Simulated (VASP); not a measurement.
# Lu3Cd (Pm-3m) in VASP: further runs

The runs below take Lu3Cd through single point, relaxation of volume and atoms at fixed shape, with r2SCAN.

Program: VASP 6.6.1. These are calculated values, not measurements. Logs are shortened: lines on timing, memory, paths and dates and some standing lists are left out, and cuts for length are marked.

### Step 1. The cell of the first run

Symmetry: Pm-3m, No. 221, cubic system. Conventional cell: a = 4.715 Å, b = 4.715 Å, c = 4.715 Å, α = 90.00°, β = 90.00°, γ = 90.00°. Lu (site symmetry 4/mmm) has 8 Lu at 3.33 Å and 4 Cd at 3.33 Å within 4.4 Å. Cd (site symmetry m-3m) has 12 Lu at 3.33 Å within 4.4 Å.

### Step 2. Single point, r2SCAN

The input, POSCAR:

```
Lu3Cd
1.0
    4.7151256736      0.0000000000      0.0000000000
    0.0000000000      4.7151256736      0.0000000000
    0.0000000000      0.0000000000      4.7151256736
Lu Cd
3 1
Direct
    0.0000000000      0.5000000000      0.5000000000
    0.5000000000      0.0000000000      0.5000000000
    0.5000000000      0.5000000000      0.0000000000
    0.0000000000      0.0000000000      0.0000000000
```

The input, INCAR.step1:

```
SYSTEM = Lu3Cd
  ALGO = Normal
  EDIFF = 1E-4
  ENCUT = 520
  GGA = PE
  ISMEAR = -1
  LASPH = .TRUE.
  LCHARG = .FALSE.
  LREAL = .FALSE.
  LWAVE = .TRUE.
  NBANDS = 52
  NELM = 80
  PREC = Accurate
  SIGMA = 0.1
```

The input, INCAR.step2:

```
SYSTEM = Lu3Cd
  ALGO = Normal
  EDIFF = 1E-6
  ENCUT = 520
  ISIF = 2
  ISMEAR = -1
  ISTART = 1
  LASPH = .TRUE.
  LCHARG = .TRUE.
  LELF = .TRUE.
  LMIXTAU = .TRUE.
  LREAL = .FALSE.
  LVHAR = .TRUE.
  LWAVE = .FALSE.
  METAGGA = R2SCAN
  NBANDS = 52
  NELM = 80
  PREC = Accurate
  SIGMA = 0.1
```

The input, KPOINTS:

```
k-points
0
G
  5 5 5
  0 0 0
```

Potentials or basis: VASP PAW PBE potentials, release 64 (Lu, Cd).

On the command line:

```sh
$ cat potpaw_PBE.64/Lu/POTCAR potpaw_PBE.64/Cd/POTCAR > POTCAR
$ cp INCAR.step1 INCAR
$ mpirun -np 1 vasp_std > vasp.out
$ cp INCAR.step2 INCAR
$ mpirun -np 1 vasp_std > vasp.out
```

OUTCAR:

```text
SYSTEM = Lu3Cd
   EDIFF = 1E-6
   ENCUT = 520
   ISIF = 2
   ISMEAR = -1
   ISTART = 1
   LASPH = .TRUE.
   LREAL = .FALSE.
   METAGGA = R2SCAN
   NELM = 80
   PREC = Accurate

 ion  position               nearest neighbor table
   1  0.000  0.500  0.500-   2 3.33   3 3.33   4 3.33   3 3.33   4 3.33   2 3.33   4 3.33   4 3.33
                             2 3.33   3 3.33   3 3.33   2 3.33
   2  0.500  0.000  0.500-   1 3.33   3 3.33   4 3.33   3 3.33   4 3.33   1 3.33   3 3.33   3 3.33
                             1 3.33   4 3.33   4 3.33   1 3.33
   3  0.500  0.500  0.000-   1 3.33   2 3.33   4 3.33   1 3.33   2 3.33   2 3.33   4 3.33   2 3.33
                             1 3.33   4 3.33   1 3.33   4 3.33
   4  0.000  0.000  0.000-   1 3.33   2 3.33   3 3.33   1 3.33   2 3.33   1 3.33   3 3.33   1 3.33
                             2 3.33   3 3.33   2 3.33   3 3.33

  LATTYP: Found a simple cubic cell.
 ALAT       =     4.7151256736

  Lattice vectors:

 A1 = (   4.7151256736,   0.0000000000,   0.0000000000)
 A2 = (   0.0000000000,   4.7151256736,   0.0000000000)
 A3 = (   0.0000000000,   0.0000000000,   4.7151256736)

Analysis of symmetry for initial positions (statically):
=====================================================================
 Subroutine PRICEL returns:
 Original cell was already a primitive cell.

 Routine SETGRP: Setting up the symmetry group for a
 simple cubic supercell.

 Subroutine GETGRP returns: Found 48 space group operations
 (whereof 48 operations were pure point group operations)
 out of a pool of 48 trial point group operations.

The static configuration has the point symmetry O_h .

Analysis of symmetry for dynamics (positions and initial velocities):
=====================================================================
 Subroutine PRICEL returns:
 Original cell was already a primitive cell.

 Routine SETGRP: Setting up the symmetry group for a
 simple cubic supercell.

 Subroutine GETGRP returns: Found 48 space group operations
 (whereof 48 operations were pure point group operations)
 out of a pool of 48 trial point group operations.

The dynamic configuration has the point symmetry O_h .

 Subroutine INISYM returns: Found 48 space group operations
 (whereof 48 operations are pure point group operations),
 and found     1 'primitive' translations

----------------------------------------------------------------------------------------

                                     Primitive cell

  volume of cell :     104.8286

  direct lattice vectors                    reciprocal lattice vectors
     4.715125674  0.000000000  0.000000000     0.212083425  0.000000000  0.000000000
     0.000000000  4.715125674  0.000000000     0.000000000  0.212083425  0.000000000
     0.000000000  0.000000000  4.715125674     0.000000000  0.000000000  0.212083425

  length of vectors
     4.715125674  4.715125674  4.715125674     0.212083425  0.212083425  0.212083425

  position of ions in fractional coordinates (direct lattice)
     0.000000000  0.500000000  0.500000000
     0.500000000  0.000000000  0.500000000
     0.500000000  0.500000000  0.000000000
     0.000000000  0.000000000  0.000000000

  ion indices of the primitive-cell ions
   primitive index   ion index
                 1           1
                 2           2
                 3           3
                 4           4

----------------------------------------------------------------------------------------

 KPOINTS: k-points

Automatic generation of k-mesh.
 Grid dimensions read from file:
 generate k-points for:    5    5    5

 Generating k-lattice:

  Cartesian coordinates                     Fractional coordinates (reciprocal lattice)
     0.042416685  0.000000000  0.000000000     0.200000000  0.000000000  0.000000000
     0.000000000  0.042416685  0.000000000     0.000000000  0.200000000  0.000000000
     0.000000000  0.000000000  0.042416685     0.000000000  0.000000000  0.200000000

  Length of vectors
     0.042416685  0.042416685  0.042416685

  Shift w.r.t. Gamma in fractional coordinates (k-lattice)
     0.000000000  0.000000000  0.000000000

 Subroutine IBZKPT returns following result:
 ===========================================

 Found     10 irreducible k-points:

 Following reciprocal coordinates:
            Coordinates               Weight
  0.000000  0.000000  0.000000      1.000000
  0.200000  0.000000  0.000000      6.000000
  0.400000  0.000000  0.000000      6.000000
  0.200000  0.200000  0.000000     12.000000
  0.400000  0.200000  0.000000     24.000000
  0.400000  0.400000  0.000000     12.000000
  0.200000  0.200000  0.200000      8.000000
  0.400000  0.200000  0.200000     24.000000
  0.400000  0.400000  0.200000     24.000000
  0.400000  0.400000  0.400000      8.000000
   k-points           NKPTS =     10   k-points in BZ     NKDIM =     10   number of bands    NBANDS=     52
   number of dos      NEDOS =    301   number of ions     NIONS =      4
   total plane-waves  NPLWV =  46656
   dimension x,y,z NGX =    36 NGY =   36 NGZ =   36
   dimension x,y,z NGXF=    72 NGYF=   72 NGZF=   72
   ions per type =               3   1
   NGX,Y,Z   is equivalent  to a cutoff of  12.69, 12.69, 12.69 a.u.
   NGXF,Y,Z  is equivalent  to a cutoff of  25.39, 25.39, 25.39 a.u.
 SYSTEM =  Lu3Cd
   PREC   = accura    normal or accurate (medium, high low for compatibility)
   ISTART =      1    job   : 0-new  1-cont  2-samecut
   ICHARG =      0    charge: 1-file 2-atom 10-const
   ISPIN  =      1    spin polarized calculation?
   LNONCOLLINEAR =      F non collinear calculations
   LSORBIT =      F    spin-orbit coupling
   LASPH  =      T    aspherical Exc in radial PAW
   ENCUT  =  520.0 eV  38.22 Ry    6.18 a.u.   8.77  8.77  8.77*2*pi/ulx,y,z
   NELM   =     80;   NELMIN=  2; NELMDL=  0     # of ELM steps
   EDIFF  = 0.1E-05   stopping-criterion for ELM
   LREAL  =      F    real-space projection
   EDIFFG = 0.1E-04   stopping-criterion for IOM
   NSW    =      0    number of steps for IOM
   IBRION =     -1    ionic relax: 0-MD 1-quasi-New 2-CG
   NFREE  =      0    steps in history (QN), initial steepest desc. (CG)
   ISIF   =      2    stress and relaxation
   ISYM   =      2    0-nonsym 1-usesym 2-fastsym
   POTIM  = 0.5000    time-step for ionic-motion
   TEBEG  =    0.0;   TEEND  =   0.0 temperature during run
   PSTRESS=    0.0 pullay stress
   NELECT =      87.0000    total number of electrons
   NUPDOWN=      -1.0000    fix difference up-down
   EMIN   =  10.00;   EMAX   =-10.00  energy-range for DOS
   EFERMI =   0.00;   METHOD = LEGACY
   ISMEAR =    -1;   SIGMA  =   0.10  broadening in eV -4-tet -1-fermi 0-gaus
   EFERMI_NEDOS =   21; number of points for ismear=-14 and -15
   IALGO  =     38    algorithm
   IMIX   =      4    mixing-type and parameters
     AMIX     =   0.40;   BMIX     =  1.00
     AMIX_MAG =   1.60;   BMIX_MAG =  1.00
  volume/ion in A,a.u.               =      26.21       176.85
  Fermi-wavevector in a.u.,A,eV,Ry     =   1.538466  2.907280 32.203336  2.366878
  Thomas-Fermi vector in A             =   2.644831
   LORBIT       =      0    0 simple, 1 ext, 2 COOP (PROOUT), +10 PAW based schemes
   METAGGA = R2SCAN    functional components
   LHFCALC =     F    Hartree Fock is set to
   AEXX    =    0.0000 exact exchange contribution
   IVDW    =     0    specifies the selected vdW correction
   LEPSILON=     F    determine dielectric tensor
   LRPA    =     F    only Hartree local field effects (RPA)
 non-spin polarized calculation
  energy-cutoff  :      520.00
  volume of cell :      104.83
 maximum number of plane-waves:      2836
 NGX is ok and might be reduce to    36
   NGX = 17   NGY = 17   NGZ = 17

 number of electron      86.9999962 magnetization

 Free energy of the ion-electron system (eV)
  ---------------------------------------------------
  ext. energy  EPLUGINS =         0.00000000
  ---------------------------------------------------
  free energy    TOTEN  =      -134.72115059 eV

  energy without entropy =     -134.59190156  energy(sigma->0) =     -134.65652607

 E-fermi :   2.4808     XC(G=0): -11.8868

 val. band max:        2.4805010502   @ k =   0.2000   0.0000   0.0000
 cond. band min:       2.5433012590   @ k =   0.4000   0.2000   0.2000
 fundamental gap:      0.0628002088
 Fermi energy:         2.4808272115

 k-point     1 :       0.0000    0.0000    0.0000
  band No.  band energies     occupation
      1     -55.6786      2.00000
      2     -55.6287      2.00000
      3     -55.6287      2.00000
      4     -25.9122      2.00000
      5     -25.9122      2.00000
      6     -25.9122      2.00000
[... 44 lines left out ...]
     51       6.5515      0.00000
     52       8.3195      0.00000

 k-point     2 :       0.2000    0.0000    0.0000
  band No.  band energies     occupation
      1     -55.6744      2.00000
      2     -55.6329      2.00000
      3     -55.6287      2.00000
      4     -25.8879      2.00000
      5     -25.8879      2.00000
      6     -25.8734      2.00000
[... 44 lines left out ...]
     51       6.7435      0.00000
     52       7.0405      0.00000

 k-point     3 :       0.4000    0.0000    0.0000
  band No.  band energies     occupation
      1     -55.6647      2.00000
      2     -55.6426      2.00000
      3     -55.6287      2.00000
      4     -25.8383      2.00000
      5     -25.8383      2.00000
      6     -25.7669      2.00000
[... 44 lines left out ...]
     51       6.3523      0.00000
     52       6.3796      0.00000

 k-point     4 :       0.2000    0.2000    0.0000
  band No.  band energies     occupation
      1     -55.6706      2.00000
      2     -55.6344      2.00000
      3     -55.6310      2.00000
      4     -25.9056      2.00000
      5     -25.8627      2.00000
      6     -25.8063      2.00000
[... 44 lines left out ...]
     51       6.8203      0.00000
     52       6.8432      0.00000

 k-point     5 :       0.4000    0.2000    0.0000
  band No.  band energies     occupation
      1     -55.6614      2.00000
      2     -55.6427      2.00000
      3     -55.6318      2.00000
      4     -25.8741      2.00000
      5     -25.8095      2.00000
      6     -25.7548      2.00000
[... 44 lines left out ...]
     51       6.4302      0.00000
     52       6.9236      0.00000

 k-point     6 :       0.4000    0.4000    0.0000
  band No.  band energies     occupation
      1     -55.6534      2.00000
      2     -55.6437      2.00000
      3     -55.6387      2.00000
      4     -25.8958      2.00000
      5     -25.8282      2.00000
      6     -25.7404      2.00000
[... 44 lines left out ...]
     51       5.8867      0.00000
     52       6.3107      0.00000

 k-point     7 :       0.2000    0.2000    0.2000
  band No.  band energies     occupation
      1     -55.6671      2.00000
      2     -55.6344      2.00000
      3     -55.6344      2.00000
      4     -25.9410      2.00000
      5     -25.7932      2.00000
      6     -25.7932      2.00000
[... 44 lines left out ...]
     51       6.6221      0.00000
     52       7.1337      0.00000

 k-point     8 :       0.4000    0.2000    0.2000
  band No.  band energies     occupation
      1     -55.6587      2.00000
      2     -55.6427      2.00000
      3     -55.6344      2.00000
      4     -25.9380      2.00000
      5     -25.7710      2.00000
      6     -25.7625      2.00000
[... 44 lines left out ...]
     51       6.2418      0.00000
     52       6.6569      0.00000

 k-point     9 :       0.4000    0.4000    0.2000
  band No.  band energies     occupation
      1     -55.6520      2.00000
      2     -55.6436      2.00000
      3     -55.6401      2.00000
      4     -25.9813      2.00000
      5     -25.8311      2.00000
      6     -25.7621      2.00000
[... 44 lines left out ...]
     51       6.1825      0.00000
     52       6.2130      0.00000

 k-point    10 :       0.4000    0.4000    0.4000
  band No.  band energies     occupation
      1     -55.6483      2.00000
      2     -55.6436      2.00000
      3     -55.6436      2.00000
      4     -26.0622      2.00000
      5     -25.8328      2.00000
      6     -25.8286      2.00000
[... 44 lines left out ...]
     51       6.1948      0.00000
     52       6.1948      0.00000

------------------------ aborting loop because EDIFF is reached ----------------------------------------

  FORCE on cell =-STRESS in cart. coord.  units (eV):
  Direction    XX          YY          ZZ          XY          YZ          ZX
  --------------------------------------------------------------------------------------
  -------------------------------------------------------------------------------------
  Total        0.2041788      0.2041788      0.2041788      0.0000000      0.0000000      0.0000000
  in kB        3.1206232      3.1206232      3.1206232      0.0000000      0.0000000      0.0000000
  external PRESSURE =       3.1206232 kB  Pullay stress =       0.0000000 kB

 VOLUME and BASIS-vectors are now :
 -----------------------------------------------------------------------------
  energy-cutoff  :      520.00
  volume of cell :      104.83
      direct lattice vectors                 reciprocal lattice vectors
     4.715125674  0.000000000  0.000000000     0.212083425  0.000000000  0.000000000
     0.000000000  4.715125674  0.000000000     0.000000000  0.212083425  0.000000000
     0.000000000  0.000000000  4.715125674     0.000000000  0.000000000  0.212083425

 POSITION                                       TOTAL-FORCE (eV/Angst)
 -----------------------------------------------------------------------------------
      0.00000      2.35756      2.35756         0.000000      0.000000      0.000000
      2.35756      0.00000      2.35756         0.000000      0.000000      0.000000
      2.35756      2.35756      0.00000         0.000000      0.000000      0.000000
      0.00000      0.00000      0.00000         0.000000      0.000000      0.000000
 -----------------------------------------------------------------------------------
    total drift:                                0.000000      0.000000      0.000000

  FREE ENERGIE OF THE ION-ELECTRON SYSTEM (eV)
  ---------------------------------------------------
  free  energy   TOTEN  =      -134.7211505862 eV

  energy  without entropy=     -134.5919015635  energy(sigma->0) =     -134.65652607
```

Run time: 1.7 min. Hardware: 1 thread of Intel Xeon 6975P-C (Granite Rapids), shared host; peak memory 0.24 GiB.

What came out:

- Free energy: -134.7212 eV
- Pressure: 0.3 GPa

Levels at points of the mesh, in eV from the Fermi level:
| k point | band 41 | band 42 | band 43 | band 44 | band 45 | band 46 |
| --- | --- | --- | --- | --- | --- | --- |
| (0.00, 0.00, 0.00) | -0.63 | -0.63 | -0.11 | -0.11 | -0.11 | 1.27 |

Caveat: the PAW data sets were made with another functional, which shifts forces and pressure a little; spin-orbit coupling is left out, which moves the levels of the heavy elements.

[end of part 1 of 2]
